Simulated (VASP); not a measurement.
# SbAs (R-3m) in VASP: notebook

Runs on SbAs. Level: PBEsol. Tasks: electric field gradients.

All numbers are computed with VASP 6.6.1; they aren't measurements. Logs are shortened: lines on timing, memory, paths and dates and some standing lists are left out, and cuts for length are marked.

### Step 1. The cell of the first run

The structure is trigonal, space group R-3m (No. 166). The conventional cell has a = 3.943 Å, b = 3.943 Å, c = 10.616 Å, α = 90.00°, β = 90.00°, γ = 120.00°. Sb (site symmetry -3m) has 6 As at 2.88 Å and 6 Sb at 3.94 Å within 4.0 Å. As (site symmetry -3m) has 6 Sb at 2.88 Å and 6 As at 3.94 Å within 4.0 Å.

### Step 2. Electric field gradients, PBEsol (23.83 Å³/atom)

Contents of INCAR:

```
SYSTEM = SbAs
PREC = Accurate
ENCUT = 520
EDIFF = 1E-8
ISMEAR = -1
SIGMA = 0.05
LREAL = .FALSE.
LASPH = .TRUE.
NELM = 100
ALGO = Normal
ISIF = 2
LWAVE = .FALSE.
LCHARG = .FALSE.
GGA = PS
LEFG = .TRUE.
NBANDS = 12
```

Contents of KPOINTS:

```
Automatic mesh
0
G
  11 11 11
  0 0 0
```

Contents of POSCAR:

```
SbAs
1.0
    1.9716608241      1.1383389075      3.5385882881
   -1.9716608241      1.1383389075      3.5385882881
    0.0000000000     -2.2766778151      3.5385882881
Sb As
1 1
Direct
    0.5000000000      0.5000000000      0.5000000000
    0.0000000000      0.0000000000      0.0000000000
```

Potentials or basis: VASP PAW PBE potentials, release 64 (Sb, As).

The run is started by

```bash
> cat potpaw_PBE.64/Sb/POTCAR potpaw_PBE.64/As/POTCAR > POTCAR
> mpirun -np 1 vasp_std > vasp.out
```

OUTCAR:

```text
SYSTEM = SbAs
   PREC = Accurate
   ENCUT = 520
   EDIFF = 1E-8
   ISMEAR = -1
   LREAL = .FALSE.
   LASPH = .TRUE.
   NELM = 100
   ISIF = 2
   GGA = PS

 ion  position               nearest neighbor table
   1  0.500  0.500  0.500-   2 2.88   2 2.88   2 2.88   2 2.88   2 2.88   2 2.88
   2  0.000  0.000  0.000-   1 2.88   1 2.88   1 2.88   1 2.88   1 2.88   1 2.88

  LATTYP: Found a trigonal (rhomboedric) cell.
 ALAT       =     4.2077154070
 COS(alpha) =     0.5608613182

  Lattice vectors:

 A1 = (   1.9716608241,   1.1383389075,   3.5385882881)
 A2 = (  -1.9716608241,   1.1383389075,   3.5385882881)
 A3 = (   0.0000000000,  -2.2766778151,   3.5385882881)

Analysis of symmetry for initial positions (statically):
=====================================================================
 Subroutine PRICEL returns:
 Original cell was already a primitive cell.

 Routine SETGRP: Setting up the symmetry group for a
 trigonal (rhombohedral) supercell.

 Subroutine GETGRP returns: Found 12 space group operations
 (whereof 12 operations were pure point group operations)
 out of a pool of 12 trial point group operations.

The static configuration has the point symmetry D_3d.

Analysis of symmetry for dynamics (positions and initial velocities):
=====================================================================
 Subroutine PRICEL returns:
 Original cell was already a primitive cell.

 Routine SETGRP: Setting up the symmetry group for a
 trigonal (rhombohedral) supercell.

 Subroutine GETGRP returns: Found 12 space group operations
 (whereof 12 operations were pure point group operations)
 out of a pool of 12 trial point group operations.

The dynamic configuration has the point symmetry D_3d.

 Subroutine INISYM returns: Found 12 space group operations
 (whereof 12 operations are pure point group operations),
 and found     1 'primitive' translations

----------------------------------------------------------------------------------------

                                     Primitive cell

  volume of cell :      47.6524

  direct lattice vectors                    reciprocal lattice vectors
     1.971660824  1.138338908  3.538588288     0.253593313  0.146412167  0.094199524
    -1.971660824  1.138338908  3.538588288    -0.253593313  0.146412167  0.094199524
     0.000000000 -2.276677815  3.538588288     0.000000000 -0.292824335  0.094199524

  length of vectors
     4.207715407  4.207715407  4.207715407     0.307603058  0.307603058  0.307603058

  position of ions in fractional coordinates (direct lattice)
     0.500000000  0.500000000  0.500000000
     0.000000000  0.000000000  0.000000000

  ion indices of the primitive-cell ions
   primitive index   ion index
                 1           1
                 2           2

----------------------------------------------------------------------------------------

 KPOINTS: Automatic mesh

Automatic generation of k-mesh.
 Grid dimensions read from file:
 generate k-points for:   11   11   11

 Generating k-lattice:

  Cartesian coordinates                     Fractional coordinates (reciprocal lattice)
     0.023053938  0.013310197  0.008563593     0.090909091  0.000000000  0.000000000
    -0.023053938  0.013310197  0.008563593     0.000000000  0.090909091  0.000000000
     0.000000000 -0.026620394  0.008563593     0.000000000  0.000000000  0.090909091

  Length of vectors
     0.027963914  0.027963914  0.027963914

  Shift w.r.t. Gamma in fractional coordinates (k-lattice)
     0.000000000  0.000000000  0.000000000

 Subroutine IBZKPT returns following result:
 ===========================================

 Found    146 irreducible k-points:

 Following reciprocal coordinates:
            Coordinates               Weight
  0.000000  0.000000  0.000000      1.000000
  0.090909  0.000000 -0.000000      6.000000
  0.181818  0.000000 -0.000000      6.000000
  0.272727  0.000000 -0.000000      6.000000
  0.363636  0.000000  0.000000      6.000000
  0.454545  0.000000 -0.000000      6.000000
[... 16 lines left out ...]
 -0.272727  0.181818 -0.000000     12.000000
 -0.181818  0.181818  0.000000      6.000000
 [... further k-points ...]
   k-points           NKPTS =    146   k-points in BZ     NKDIM =    146   number of bands    NBANDS=     12
   number of dos      NEDOS =    301   number of ions     NIONS =      2
   total plane-waves  NPLWV =  32768
   dimension x,y,z NGX =    32 NGY =   32 NGZ =   32
   dimension x,y,z NGXF=    64 NGYF=   64 NGZF=   64
   ions per type =               1   1
   NGX,Y,Z   is equivalent  to a cutoff of  12.64, 12.64, 12.64 a.u.
   NGXF,Y,Z  is equivalent  to a cutoff of  25.29, 25.29, 25.29 a.u.
 SYSTEM =  SbAs
   PREC   = accura    normal or accurate (medium, high low for compatibility)
   ISTART =      0    job   : 0-new  1-cont  2-samecut
   ICHARG =      2    charge: 1-file 2-atom 10-const
   ISPIN  =      1    spin polarized calculation?
   LNONCOLLINEAR =      F non collinear calculations
   LSORBIT =      F    spin-orbit coupling
   LASPH  =      T    aspherical Exc in radial PAW
   ENCUT  =  520.0 eV  38.22 Ry    6.18 a.u.   7.82  7.82  7.82*2*pi/ulx,y,z
   NELM   =    100;   NELMIN=  2; NELMDL= -5     # of ELM steps
   EDIFF  = 0.1E-07   stopping-criterion for ELM
   LREAL  =      F    real-space projection
   EDIFFG = 0.1E-06   stopping-criterion for IOM
   NSW    =      0    number of steps for IOM
   IBRION =     -1    ionic relax: 0-MD 1-quasi-New 2-CG
   NFREE  =      0    steps in history (QN), initial steepest desc. (CG)
   ISIF   =      2    stress and relaxation
   ISYM   =      2    0-nonsym 1-usesym 2-fastsym
   POTIM  = 0.5000    time-step for ionic-motion
   TEBEG  =    0.0;   TEEND  =   0.0 temperature during run
   PSTRESS=    0.0 pullay stress
   NELECT =      10.0000    total number of electrons
   NUPDOWN=      -1.0000    fix difference up-down
   EMIN   =  10.00;   EMAX   =-10.00  energy-range for DOS
   EFERMI =   0.00;   METHOD = LEGACY
   ISMEAR =    -1;   SIGMA  =   0.05  broadening in eV -4-tet -1-fermi 0-gaus
   EFERMI_NEDOS =   21; number of points for ismear=-14 and -15
   IALGO  =     38    algorithm
   IMIX   =      4    mixing-type and parameters
     AMIX     =   0.40;   BMIX     =  1.00
     AMIX_MAG =   1.60;   BMIX_MAG =  1.00
  volume/ion in A,a.u.               =      23.83       160.79
  Fermi-wavevector in a.u.,A,eV,Ry     =   0.972851  1.838422 12.877094  0.946440
  Thomas-Fermi vector in A             =   2.103183
   LORBIT       =      0    0 simple, 1 ext, 2 COOP (PROOUT), +10 PAW based schemes
   GGA     = PS    functional components
   LHFCALC =     F    Hartree Fock is set to
   AEXX    =    0.0000 exact exchange contribution
   IVDW    =     0    specifies the selected vdW correction
   LEPSILON=     F    determine dielectric tensor
   LRPA    =     F    only Hartree local field effects (RPA)
 non-spin polarized calculation
  energy-cutoff  :      520.00
  volume of cell :       47.65
 maximum number of plane-waves:      1300
   NGX = 15   NGY = 15   NGZ = 15

 number of electron      10.0000000 magnetization

 Free energy of the ion-electron system (eV)
  ---------------------------------------------------
  ext. energy  EPLUGINS =         0.00000000
  ---------------------------------------------------
  free energy    TOTEN  =        -9.58974362 eV

  energy without entropy =       -9.58193998  energy(sigma->0) =       -9.58584180

 E-fermi :   6.9835     XC(G=0): -10.2685

 val. band max:        6.9830350649   @ k =  -0.4545   0.4545   0.3636
 cond. band min:       6.9878669717   @ k =  -0.2727   0.1818  -0.0000
 fundamental gap:      0.0048319068
 Fermi energy:         6.9835307919

 k-point     1 :       0.0000    0.0000    0.0000
  band No.  band energies     occupation
      1      -6.8799      2.00000
      2       2.1911      2.00000
      3       4.3665      2.00000
      4       5.6347      2.00000
      5       5.6347      2.00000
      6      10.7612      0.00000
      7      10.7612      0.00000
      8      11.1950      0.00000
      9      11.5941      0.00000
     10      12.7702      0.00000
     11      12.7702      0.00000
     12      14.8026      0.00000

 k-point     2 :       0.0909    0.0000   -0.0000
  band No.  band energies     occupation
      1      -6.7738      2.00000
      2       1.7407      2.00000
      3       4.4778      2.00000
      4       5.6268      2.00000
      5       5.7391      2.00000
      6      10.2686      0.00000
      7      10.2726      0.00000
      8      10.6630      0.00000
      9      11.8906      0.00000
     10      12.4894      0.00000
     11      13.0116      0.00000
     12      15.4520      0.00000

 k-point     3 :       0.1818    0.0000   -0.0000
  band No.  band energies     occupation
      1      -6.4576      2.00000
      2       0.7112      2.00000
      3       4.6361      2.00000
      4       5.6254      2.00000
      5       5.9905      2.00000
      6       9.2152      0.00000
      7       9.3139      0.00000
      8       9.7473      0.00000
      9      12.2830      0.00000
     10      12.7483      0.00000
     11      13.6853      0.00000
     12      16.9132      0.00000
[... 286 lines left out ...]
 k-point    23 :      -0.2727    0.1818   -0.0000
  band No.  band energies     occupation
      1      -5.1273      2.00000
      2      -1.4453      2.00000
      3       3.0804      2.00000
      4       5.6033      2.00000
      5       6.1057      2.00000
      6       6.9879      0.95667
      7       7.7919      0.00000
      8      11.6743      0.00000
      9      13.0098      0.00000
     10      14.0562      0.00000
     11      17.2033      0.00000
     12      18.5822      0.00000

 k-point    24 :      -0.1818    0.1818    0.0000
  band No.  band energies     occupation
      1      -5.7557      2.00000
      2      -0.5091      2.00000
      3       3.5361      2.00000
      4       5.9826      2.00000
      5       6.9634      1.19832
      6       7.0131      0.71263
      7       7.2096      0.02153
      8      11.5199      0.00000
      9      12.5839      0.00000
     10      13.1701      0.00000
     11      16.2447      0.00000
     12      16.9529      0.00000

 [... further k-points ...]
[... 5 lines left out ...]
  --------------------------------------------------------------------------------------
  -------------------------------------------------------------------------------------
  Total        0.4084232      0.4084232     -0.6771887     -0.0000000      0.0000000     -0.0000000
  in kB       13.7320665     13.7320665    -22.7685422     -0.0000000      0.0000000     -0.0000000
  external PRESSURE =       1.5651970 kB  Pullay stress =       0.0000000 kB

 VOLUME and BASIS-vectors are now :
 -----------------------------------------------------------------------------
  energy-cutoff  :      520.00
  volume of cell :       47.65
      direct lattice vectors                 reciprocal lattice vectors
     1.971660824  1.138338908  3.538588288     0.253593313  0.146412167  0.094199524
    -1.971660824  1.138338908  3.538588288    -0.253593313  0.146412167  0.094199524
     0.000000000 -2.276677815  3.538588288     0.000000000 -0.292824335  0.094199524

 POSITION                                       TOTAL-FORCE (eV/Angst)
 -----------------------------------------------------------------------------------
      0.00000     -0.00000      5.30788        -0.000000      0.000000      0.000000
      0.00000      0.00000      0.00000         0.000000     -0.000000      0.000000
 -----------------------------------------------------------------------------------
    total drift:                               -0.000000     -0.000000     -0.000000

  FREE ENERGIE OF THE ION-ELECTRON SYSTEM (eV)
  ---------------------------------------------------
  free  energy   TOTEN  =        -9.5897436205 eV

  energy  without entropy=       -9.5819399818  energy(sigma->0) =       -9.58584180

 Electric field gradients (V/A^2)
---------------------------------------------------------------------
 ion       V_xx      V_yy      V_zz      V_xy      V_xz      V_yz
---------------------------------------------------------------------
   1     -11.967   -11.967    23.935     0.000    -0.000     0.000
   2     -19.210   -19.210    38.420    -0.000     0.000     0.000
---------------------------------------------------------------------

 Electric field gradients after diagonalization (V/A^2)
 (convention: |V_zz| > |V_xx| > |V_yy|)
----------------------------------------------------------------------
 ion       V_xx      V_yy      V_zz     asymmetry (V_yy - V_xx)/ V_zz
----------------------------------------------------------------------
   1     -11.967   -11.967    23.935       0.000
   2     -19.210   -19.210    38.420       0.000
----------------------------------------------------------------------

           NMR quadrupolar parameters

 Cq : quadrupolar parameter    Cq=e*Q*V_zz/h
 eta: asymmetry parameters     (V_yy - V_xx)/ V_zz
 Q  : nuclear electric quadrupole moment in mb (millibarn)
----------------------------------------------------------------------
 ion       Cq(MHz)       eta       Q (mb)
----------------------------------------------------------------------
   1       0.058       0.000       1.000
   2       0.093       0.000       1.000
----------------------------------------------------------------------
```

Run time: 2 min. Hardware: 1 thread of Intel Xeon 8259CL, shared host; peak memory 0.24 GiB.

Results:

```
Free energy                             : -9.5897 eV
Pressure                                : 0.2 GPa
Band gap on the k mesh                  : zero (bands 5 and 6 overlap by 1.04 eV)
Largest electric field gradient by atom : Sb +23.9; As +38.4 V/Å²
```

Stress tensor (GPa, compression positive):
```
 1.37  0.00  0.00
 0.00  1.37  0.00
 0.00  0.00 -2.28
```

Levels at points of the mesh, in eV from the Fermi level:
```tsv
k point	band 1	band 2	band 3	band 4	band 5	band 6	band 7	band 8	band 9	band 10
(0.00, 0.00, 0.00)	-13.86	-4.79	-2.62	-1.35	-1.35	3.78	3.78	4.21	4.61	5.79
```

Electric field gradients, principal values (V/Å²):
| atom | least | middle | greatest (by size) |
| --- | --- | --- | --- |
| 1 Sb | -11.967 | -11.967 | 23.935 |
| 2 As | -19.210 | -19.210 | 38.420 |

Caveat: without QUAD_EFG the Cq values of the log hold for a quadrupole moment of 1 mb, not for the nuclei; the PAW data sets were made with another functional, which shifts forces and pressure a little; spin-orbit coupling is left out, which moves the levels of the heavy elements.

### Step 3. Electric field gradients, PBEsol (23.83 Å³/atom)

Contents of INCAR:

```
  PREC = Accurate
  ENCUT = 520
  EDIFF = 1E-8
  ISMEAR = -1
  SIGMA = 0.05
  LREAL = False
  LASPH = True
  NELM = 100
  ALGO = Normal
  ISIF = 2
  LWAVE = False
  LCHARG = False
  GGA = PS
  LEFG = True
  NBANDS = 12
```

Contents of KPOINTS:

```
Automatic mesh
0
Gamma
  11 11 11
```

POSCAR is that of step 2.

Potentials or basis: VASP PAW PBE potentials, release 64 (Sb, As).

The run is started by

```bash
> cat potpaw_PBE.64/Sb/POTCAR potpaw_PBE.64/As/POTCAR > POTCAR
> mpirun -np 1 vasp_std > vasp.out
```

OUTCAR:

```text
PREC = Accurate
   ENCUT = 520
   EDIFF = 1E-8
   ISMEAR = -1
   LREAL = False
   LASPH = True
   NELM = 100
   ISIF = 2
   GGA = PS

 ion  position               nearest neighbor table
   1  0.500  0.500  0.500-   2 2.88   2 2.88   2 2.88   2 2.88   2 2.88   2 2.88
   2  0.000  0.000  0.000-   1 2.88   1 2.88   1 2.88   1 2.88   1 2.88   1 2.88

  LATTYP: Found a trigonal (rhomboedric) cell.
 ALAT       =     4.2077154070
 COS(alpha) =     0.5608613182

  Lattice vectors:

 A1 = (   1.9716608241,   1.1383389075,   3.5385882881)
 A2 = (  -1.9716608241,   1.1383389075,   3.5385882881)
[... 572 lines left out ...]
  free  energy   TOTEN  =        -9.5897436205 eV

  energy  without entropy=       -9.5819399818  energy(sigma->0) =       -9.58584180

 Electric field gradients (V/A^2)
---------------------------------------------------------------------
 ion       V_xx      V_yy      V_zz      V_xy      V_xz      V_yz
---------------------------------------------------------------------
   1     -11.967   -11.967    23.935     0.000    -0.000     0.000
   2     -19.210   -19.210    38.420    -0.000     0.000     0.000
---------------------------------------------------------------------

 Electric field gradients after diagonalization (V/A^2)
 (convention: |V_zz| > |V_xx| > |V_yy|)
----------------------------------------------------------------------
 ion       V_xx      V_yy      V_zz     asymmetry (V_yy - V_xx)/ V_zz
----------------------------------------------------------------------
   1     -11.967   -11.967    23.935       0.000
   2     -19.210   -19.210    38.420       0.000
----------------------------------------------------------------------

           NMR quadrupolar parameters

 Cq : quadrupolar parameter    Cq=e*Q*V_zz/h
 eta: asymmetry parameters     (V_yy - V_xx)/ V_zz
 Q  : nuclear electric quadrupole moment in mb (millibarn)
----------------------------------------------------------------------
 ion       Cq(MHz)       eta       Q (mb)
----------------------------------------------------------------------
   1       0.058       0.000       1.000
   2       0.093       0.000       1.000
----------------------------------------------------------------------
```

stdout:

```text
POSCAR found type information on POSCAR SbAs
 POSCAR found :  2 types and       2 ions
 scaLAPACK will be used
 -----------------------------------------------------------------------------
|                                                                             |
|                                                                             |
|     You enforced a specific xc type in the INCAR file but a different       |
|     I HOPE YOU KNOW WHAT YOU ARE DOING!                                     |
|                                                                             |
 -----------------------------------------------------------------------------

 LDA part: xc-table for (Slater+PW92), standard interpolation
 POSCAR, INCAR and KPOINTS ok, starting setup
 FFT: planning ... GRIDC
 FFT: planning ... GRID_SOFT
 FFT: planning ... GRID
 WAVECAR not read
 entering main loop
ion   1

ion   2
```

Wall time 1.7 min (1 thread of Intel Xeon 8259CL, shared host); peak memory 0.24 GiB.

Results:

```
Free energy                             : -9.5897 eV
Pressure                                : 0.2 GPa
Band gap on the k mesh                  : zero (bands 5 and 6 overlap by 1.04 eV)
Largest electric field gradient by atom : Sb +23.9; As +38.4 V/Å²
```

Stress tensor (GPa, compression positive):
```
 1.37  0.00  0.00
 0.00  1.37  0.00
 0.00  0.00 -2.28
```

Electric field gradients, principal values (V/Å²):
```csv
atom,least,middle,greatest (by size)
1 Sb,-11.967,-11.967,23.935
2 As,-19.210,-19.210,38.420
```

Caveat: without QUAD_EFG the Cq values of the log hold for a quadrupole moment of 1 mb, not for the nuclei; the PAW data sets were made with another functional, which shifts forces and pressure a little; spin-orbit coupling is left out, which moves the levels of the heavy elements.

[end of part 1 of 3]

The gap in the log of VASP goes by the Fermi energy; the results here count the filled bands.